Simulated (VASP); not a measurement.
# CsPbBr3: formation energy of a point defect

How easily does a point defect form in CsPbBr3? The host is relaxed first, then a supercell is run with and without the defect. The start is a cell from a database of measured crystal structures.

Program: VASP 6.6.1. Level of theory: LDA; plane waves and PAW (Pb, Cs_sv, Br), in the first sound run; inputs show where later runs differ. Results are calculated unless marked as measured.

## Step 1: The host crystal

Symmetry: Pm-3m, No. 221, cubic system. The conventional cell has a = 5.870 Å, b = 5.870 Å, c = 5.870 Å, α = 90.00°, β = 90.00°, γ = 90.00°. Nearest to Pb lie 6 Br at 2.94 Å. Nearest to Cs lie 12 Br at 4.15 Å. Nearest to Br lie 2 Pb at 2.94 Å and 4 Cs at 4.15 Å. Farther neighbours and most contacts between anions are not listed.

## Step 2: The host at zero pressure

First cell and atoms are relaxed at a raised cutoff, so that later runs start from this functional's own cell.

INCAR reads:

```
SYSTEM = CsPbBr3
PREC = Accurate
ENCUT = 350
EDIFF = 1E-06
NELM = 120
ISMEAR = 0
SIGMA = 0.05
LREAL = .FALSE.
ALGO = Normal
GGA = CA
NBANDS = 23
LORBIT = 11
LWAVE = .FALSE.
LCHARG = .FALSE.
KPAR = 2
NCORE = 2
LASPH = .TRUE.
IBRION = 2
NSW = 40
ISIF = 3
EDIFFG = -0.02
POTIM = 0.4
```

POSCAR reads:

```
CsPbBr3
1.0
    5.8700000000      0.0000000000      0.0000000000
    0.0000000000      5.8700000000      0.0000000000
    0.0000000000      0.0000000000      5.8700000000
Pb Cs Br
1 1 3
Direct
    0.5000000000      0.5000000000      0.5000000000
    0.0000000000      0.0000000000      0.0000000000
    0.5000000000      0.5000000000      0.0000000000
    0.5000000000      0.0000000000      0.5000000000
    0.0000000000      0.5000000000      0.5000000000
```

KPOINTS reads:

```
Automatic mesh
0
Gamma
3 3 3
0 0 0
```

PAW data sets: Pb, Cs_sv and Br (LDA family, release 64).

On the command line:

```
$ mpirun -np 4 vasp_std
```

The program printed:

```text
[banner, memory and clock lines left out]
running    4 mpi-ranks, on    1 nodes
 distrk:  each k-point on    2 cores,    2 groups
 distr:  one band on    2 cores,    1 groups

 POSCAR found type information on POSCAR PbCsBr
 POSCAR found :  3 types and       5 ions
 LDA part: xc-table for (Slater(with rela. corr.)+CA(PZ))
 , standard interpolation
 POSCAR, INCAR and KPOINTS ok, starting setup
 FFT: planning ... GRIDC
 FFT: planning ... GRID_SOFT
 FFT: planning ... GRID
 WAVECAR not read
 entering main loop
       N       E                     dE             d eps       ncg     rms          rms(c)
DAV:   1     0.192621635973E+03    0.19262E+03   -0.10606E+04   184   0.888E+02
DAV:   2     0.105716831316E+01   -0.19156E+03   -0.18480E+03   236   0.180E+02
DAV:   3    -0.182714075703E+02   -0.19329E+02   -0.19253E+02   240   0.655E+01
DAV:   4    -0.185399294794E+02   -0.26852E+00   -0.26844E+00   212   0.935E+00
DAV:   5    -0.185439813064E+02   -0.40518E-02   -0.40508E-02   240   0.111E+00    0.105E+01
DAV:   6    -0.180809648653E+02    0.46302E+00   -0.80628E-01   212   0.334E+00    0.614E+00
DAV:   7    -0.180222864474E+02    0.58678E-01   -0.39695E-01   219   0.230E+00    0.238E+00
DAV:   8    -0.180174347696E+02    0.48517E-02   -0.31038E-02   219   0.743E-01    0.124E+00
DAV:   9    -0.180165790573E+02    0.85571E-03   -0.46147E-03   219   0.278E-01    0.472E-01
DAV:  10    -0.180166021433E+02   -0.23086E-04   -0.28798E-04   219   0.930E-02    0.704E-02
DAV:  11    -0.180166019405E+02    0.20281E-06   -0.88733E-05   233   0.419E-02    0.382E-02
DAV:  12    -0.180165978945E+02    0.40460E-05   -0.26919E-05   226   0.215E-02    0.145E-02
DAV:  13    -0.180165978854E+02    0.90326E-08   -0.10711E-06   162   0.554E-03
   1 F= -.18016598E+02 E0= -.18016598E+02  d E =-.180166E+02
 curvature:   0.00 expect dE= 0.000E+00 dE for cont linesearch  0.000E+00
 trial: gam= 0.00000 g(F)=  0.000E+00 g(S)=  0.898E-01 ort = 0.000E+00 (trialstep = 0.100E+01)
 search vector abs. value=  0.898E-01
 bond charge predicted
       N       E                     dE             d eps       ncg     rms          rms(c)
DAV:   1    -0.184812759981E+02   -0.46468E+00   -0.76357E+00   205   0.130E+01    0.384E+00
DAV:   2    -0.181375179976E+02    0.34376E+00   -0.65993E-01   191   0.351E+00    0.115E+00
DAV:   3    -0.180844061541E+02    0.53112E-01   -0.18743E-01   191   0.180E+00    0.575E-01
DAV:   4    -0.180800653357E+02    0.43408E-02   -0.44246E-03   227   0.337E-01    0.418E-01
DAV:   5    -0.180784839823E+02    0.15814E-02   -0.42894E-03   205   0.278E-01    0.231E-01
DAV:   6    -0.180785063844E+02   -0.22402E-04   -0.25751E-04   212   0.607E-02    0.226E-01
DAV:   7    -0.180785240225E+02   -0.17638E-04   -0.59124E-05   219   0.305E-02    0.167E-01
DAV:   8    -0.180785374306E+02   -0.13408E-04   -0.90837E-05   219   0.433E-02    0.115E-01
DAV:   9    -0.180785143344E+02    0.23096E-04   -0.17322E-05   191   0.165E-02    0.683E-02
DAV:  10    -0.180785016848E+02    0.12650E-04   -0.22054E-05   205   0.176E-02    0.198E-02
DAV:  11    -0.180785013829E+02    0.30188E-06   -0.43013E-07   134   0.320E-03
   2 F= -.18078501E+02 E0= -.18078501E+02  d E =-.619035E-01
 trial-energy change:   -0.061903  1 .order   -0.060444   -0.089780   -0.031108
 step:   1.4366(harm=  1.5302)  dis= 0.00000  next Energy=   -18.085413 (dE=-0.688E-01)
 bond charge predicted
       N       E                     dE             d eps       ncg     rms          rms(c)
DAV:   1    -0.181638492517E+02   -0.85348E-01   -0.14690E+00   205   0.566E+00    0.170E+00
DAV:   2    -0.180979346886E+02    0.65915E-01   -0.12645E-01   198   0.154E+00    0.505E-01
DAV:   3    -0.180875471830E+02    0.10388E-01   -0.36273E-02   191   0.794E-01    0.276E-01
DAV:   4    -0.180867576525E+02    0.78953E-03   -0.80773E-04   227   0.145E-01    0.205E-01
DAV:   5    -0.180864376505E+02    0.32000E-03   -0.83182E-04   205   0.123E-01    0.103E-01
DAV:   6    -0.180864423318E+02   -0.46813E-05   -0.53608E-05   205   0.279E-02    0.999E-02
DAV:   7    -0.180864460857E+02   -0.37540E-05   -0.13850E-05   219   0.151E-02    0.685E-02
DAV:   8    -0.180864456423E+02    0.44347E-06   -0.13709E-05   219   0.172E-02    0.410E-02
DAV:   9    -0.180864428506E+02    0.27916E-05   -0.21923E-06   153   0.594E-03    0.242E-02
DAV:  10    -0.180864411223E+02    0.17283E-05   -0.39682E-06   198   0.760E-03    0.556E-03
DAV:  11    -0.180864411620E+02   -0.39654E-07   -0.73802E-08    92   0.142E-03
   3 F= -.18086441E+02 E0= -.18086441E+02  d E =-.698433E-01
 curvature:  -0.74 expect dE=-0.970E-04 dE for cont linesearch -0.970E-04
 trial: gam=-0.03672 g(F)=  0.180E-65 g(S)=  0.131E-03 ort = 0.343E-02 (trialstep = 0.109E+01)
 search vector abs. value=  0.191E-06
 reached required accuracy - stopping structural energy minimisation
```

Wall time 12 s (4 MPI ranks of AMD EPYC 7R43, shared host); peak memory 0.52 GiB.

The logs omit lines about the potential files and the build; timing stands in the text.

From OUTCAR (step 2):

```text
ion  position               nearest neighbor table
   1  0.500  0.500  0.500-   3 2.94   4 2.94   5 2.94   3 2.94   4 2.94   5 2.94
   2  0.000  0.000  0.000-
   3  0.500  0.500  0.000-   1 2.94   1 2.94
   4  0.500  0.000  0.500-   1 2.94   1 2.94
   5  0.000  0.500  0.500-   1 2.94   1 2.94

  LATTYP: Found a simple cubic cell.
 ALAT       =     5.8700000000

 Subroutine GETGRP returns: Found 48 space group operations
 (whereof 48 operations were pure point group operations)

The static configuration has the point symmetry O_h .

 Found      4 irreducible k-points:

   k-points           NKPTS =      4   k-points in BZ     NKDIM =      4   number of bands    NBANDS=     23

   dimension x,y,z NGX =    36 NGY =   36 NGZ =   36
   dimension x,y,z NGXF=    72 NGYF=   72 NGZF=   72

   ENCUT  =  350.0 eV  25.72 Ry    5.07 a.u.   8.95  8.95  8.95*2*pi/ulx,y,z

   NELECT =      34.0000    total number of electrons

 k-points in reciprocal lattice and weights: Automatic mesh
   0.00000000  0.00000000  0.00000000       0.037
   0.33333333  0.00000000  0.00000000       0.222
   0.33333333  0.33333333  0.00000000       0.444
   0.33333333  0.33333333  0.33333333       0.296

 average (electrostatic) potential at core
       1 -46.2096       2 -48.6769       3 -70.0955       4 -70.0955       5 -70.0955

 E-fermi :   0.3342

 k-point     1 :       0.0000    0.0000    0.0000
  band No.  band energies     occupation
    ...
     13      -1.0565      2.00000
     14      -1.0565      2.00000
     15      -0.9010      2.00000
     16      -0.9010      2.00000
     17      -0.9010      2.00000
     18       3.9193      0.00000
     19       4.9712      0.00000
     20       4.9712      0.00000
     21       5.8144      0.00000
     22       5.8144      0.00000
    ...

 k-point     2 :       0.3333    0.0000    0.0000
  band No.  band energies     occupation
    ...
     13      -1.1771      2.00000
     14      -1.1771      2.00000
     15      -1.0131      2.00000
     16      -1.0131      2.00000
     17      -0.6271      2.00000
     18       4.8611      0.00000
     19       5.0412      0.00000
     20       5.6593      0.00000
     21       5.7856      0.00000
     22       6.1843      0.00000
    ...

 k-point     3 :       0.3333    0.3333    0.0000
  band No.  band energies     occupation
    ...
     13      -1.2653      2.00000
     14      -1.1982      2.00000
     15      -1.0570      2.00000
     16      -0.6678      2.00000
     17      -0.2023      2.00000
     18       4.4289      0.00000
     19       4.5447      0.00000
     20       5.7121      0.00000
     21       6.1895      0.00000
     22       6.3585      0.00000
    ...

  Total       -0.0751737     -0.0751737     -0.0751737      0.0000000     -0.0000000      0.0000000
  in kB       -0.6362450     -0.6362450     -0.6362450      0.0000000     -0.0000000      0.0000000
  external PRESSURE =      -0.6362450 kB  Pullay stress =       0.0000000 kB

  energy-cutoff  :      350.00
  volume of cell :      189.30
      direct lattice vectors                 reciprocal lattice vectors
     5.741834688 -0.000000000 -0.000000000     0.174160361  0.000000000 -0.000000000
    -0.000000000  5.741834688 -0.000000000     0.000000000  0.174160361 -0.000000000
     0.000000000  0.000000000  5.741834688     0.000000000  0.000000000  0.174160361

 POSITION                                       TOTAL-FORCE (eV/Angst)
 -----------------------------------------------------------------------------------
      2.87092      2.87092      2.87092         0.000000     -0.000000      0.000000
      0.00000      0.00000      0.00000         0.000000      0.000000      0.000000
      2.87092      2.87092     -0.00000         0.000000     -0.000000      0.000000
      2.87092     -0.00000      2.87092         0.000000      0.000000      0.000000
     -0.00000      2.87092      2.87092        -0.000000      0.000000      0.000000
 -----------------------------------------------------------------------------------
    total drift:                                0.000000      0.000000      0.000000

  FREE ENERGIE OF THE ION-ELECTRON SYSTEM (eV)
  ---------------------------------------------------
  free  energy   TOTEN  =       -18.0864411620 eV

  energy  without entropy=      -18.0864411620  energy(sigma->0) =      -18.08644116

 reached required accuracy - stopping structural energy minimisation

 total charge
# of ion       s       p       d       tot
------------------------------------------
    1        1.818   1.090   0.162   3.070
    2        1.835   4.684   0.015   6.535
    3        1.617   3.233   0.011   4.860
    4        1.617   3.233   0.011   4.860
    5        1.617   3.233   0.011   4.860
--------------------------------------------------
tot          8.503  15.473   0.210  24.187

[... 1 further part left out ...]
```

The gap is read on the k-mesh alone, so it is an upper bound where the band edges lie off the mesh. The data set Pb keeps the semicore shell frozen, which is cheaper and a little less accurate. The run keeps the 48 symmetry operations of its start, so it cannot find a distortion of lower symmetry.

Relaxation path:

```
step  energy less that of the first step (eV)  largest force (eV/Å)  pressure (GPa)  volume (Å³)
   1                                   0.0000                0.0000           -1.56       202.26
   2                                  -0.0619                0.0000           -0.57       193.18
   3                                  -0.0698                0.0000           -0.06       189.30
```

```
conventional cell, symmetrised  before  after  change
                         a (Å)   5.870  5.742  -2.2 %
                         b (Å)   5.870  5.742  -2.2 %
                         c (Å)   5.870  5.742  -2.2 %
              volume (Å³/atom)   40.45  37.86  -6.4 %
```

The relaxed structure:

```cif
data_structure
_symmetry_space_group_name_H-M 'P 1'
_symmetry_Int_Tables_number 1
_cell_length_a 5.7418
_cell_length_b 5.7418
_cell_length_c 5.7418
_cell_angle_alpha 90.000
_cell_angle_beta 90.000
_cell_angle_gamma 90.000
_cell_volume 189.30
loop_
_atom_site_label
_atom_site_type_symbol
_atom_site_fract_x
_atom_site_fract_y
_atom_site_fract_z
_atom_site_occupancy
Pb1 Pb 0.50000 0.50000 0.50000 1
Cs2 Cs 0.00000 0.00000 0.00000 1
Br3 Br 0.50000 0.50000 0.00000 1
Br4 Br 0.50000 0.00000 0.50000 1
Br5 Br 0.00000 0.50000 0.50000 1
```

A gap read on the k-mesh alone can miss the band edges.

Numbers from this step:

- electronic cycles: 35
- electrons: 34
- free energy (TOTEN): -18.09 eV
- Fermi energy: 0.3342 eV
- labelled metallic, from the levels on this mesh: no
- gap on the k-mesh: 3.847 eV
- least direct gap on the k-mesh: 3.905 eV

The run ended after 3 ionic steps, 0.070 eV below its first step, once forces and stress met EDIFFG = -0.02.

[end of part 1 of 10]

[Lines on the potential files, build, host, timing and source positions are cut from VASP's logs without a mark.]

[Logs are printed without paths, hosts, clocks, repeated set-up lines and the standing remarks that a program may print on its own settings, such as how far it seeks lower states.]

[Hosts, paths, dates, database ids (printed as entryN), source tags and the programs' standing remarks are cut or masked in the printed files.]

[In band tables of VASP the shares of atoms and orbitals are scaled to a sum of 1 inside the atoms' spheres.]

[Runs that stopped without an error message from VASP are left out.]
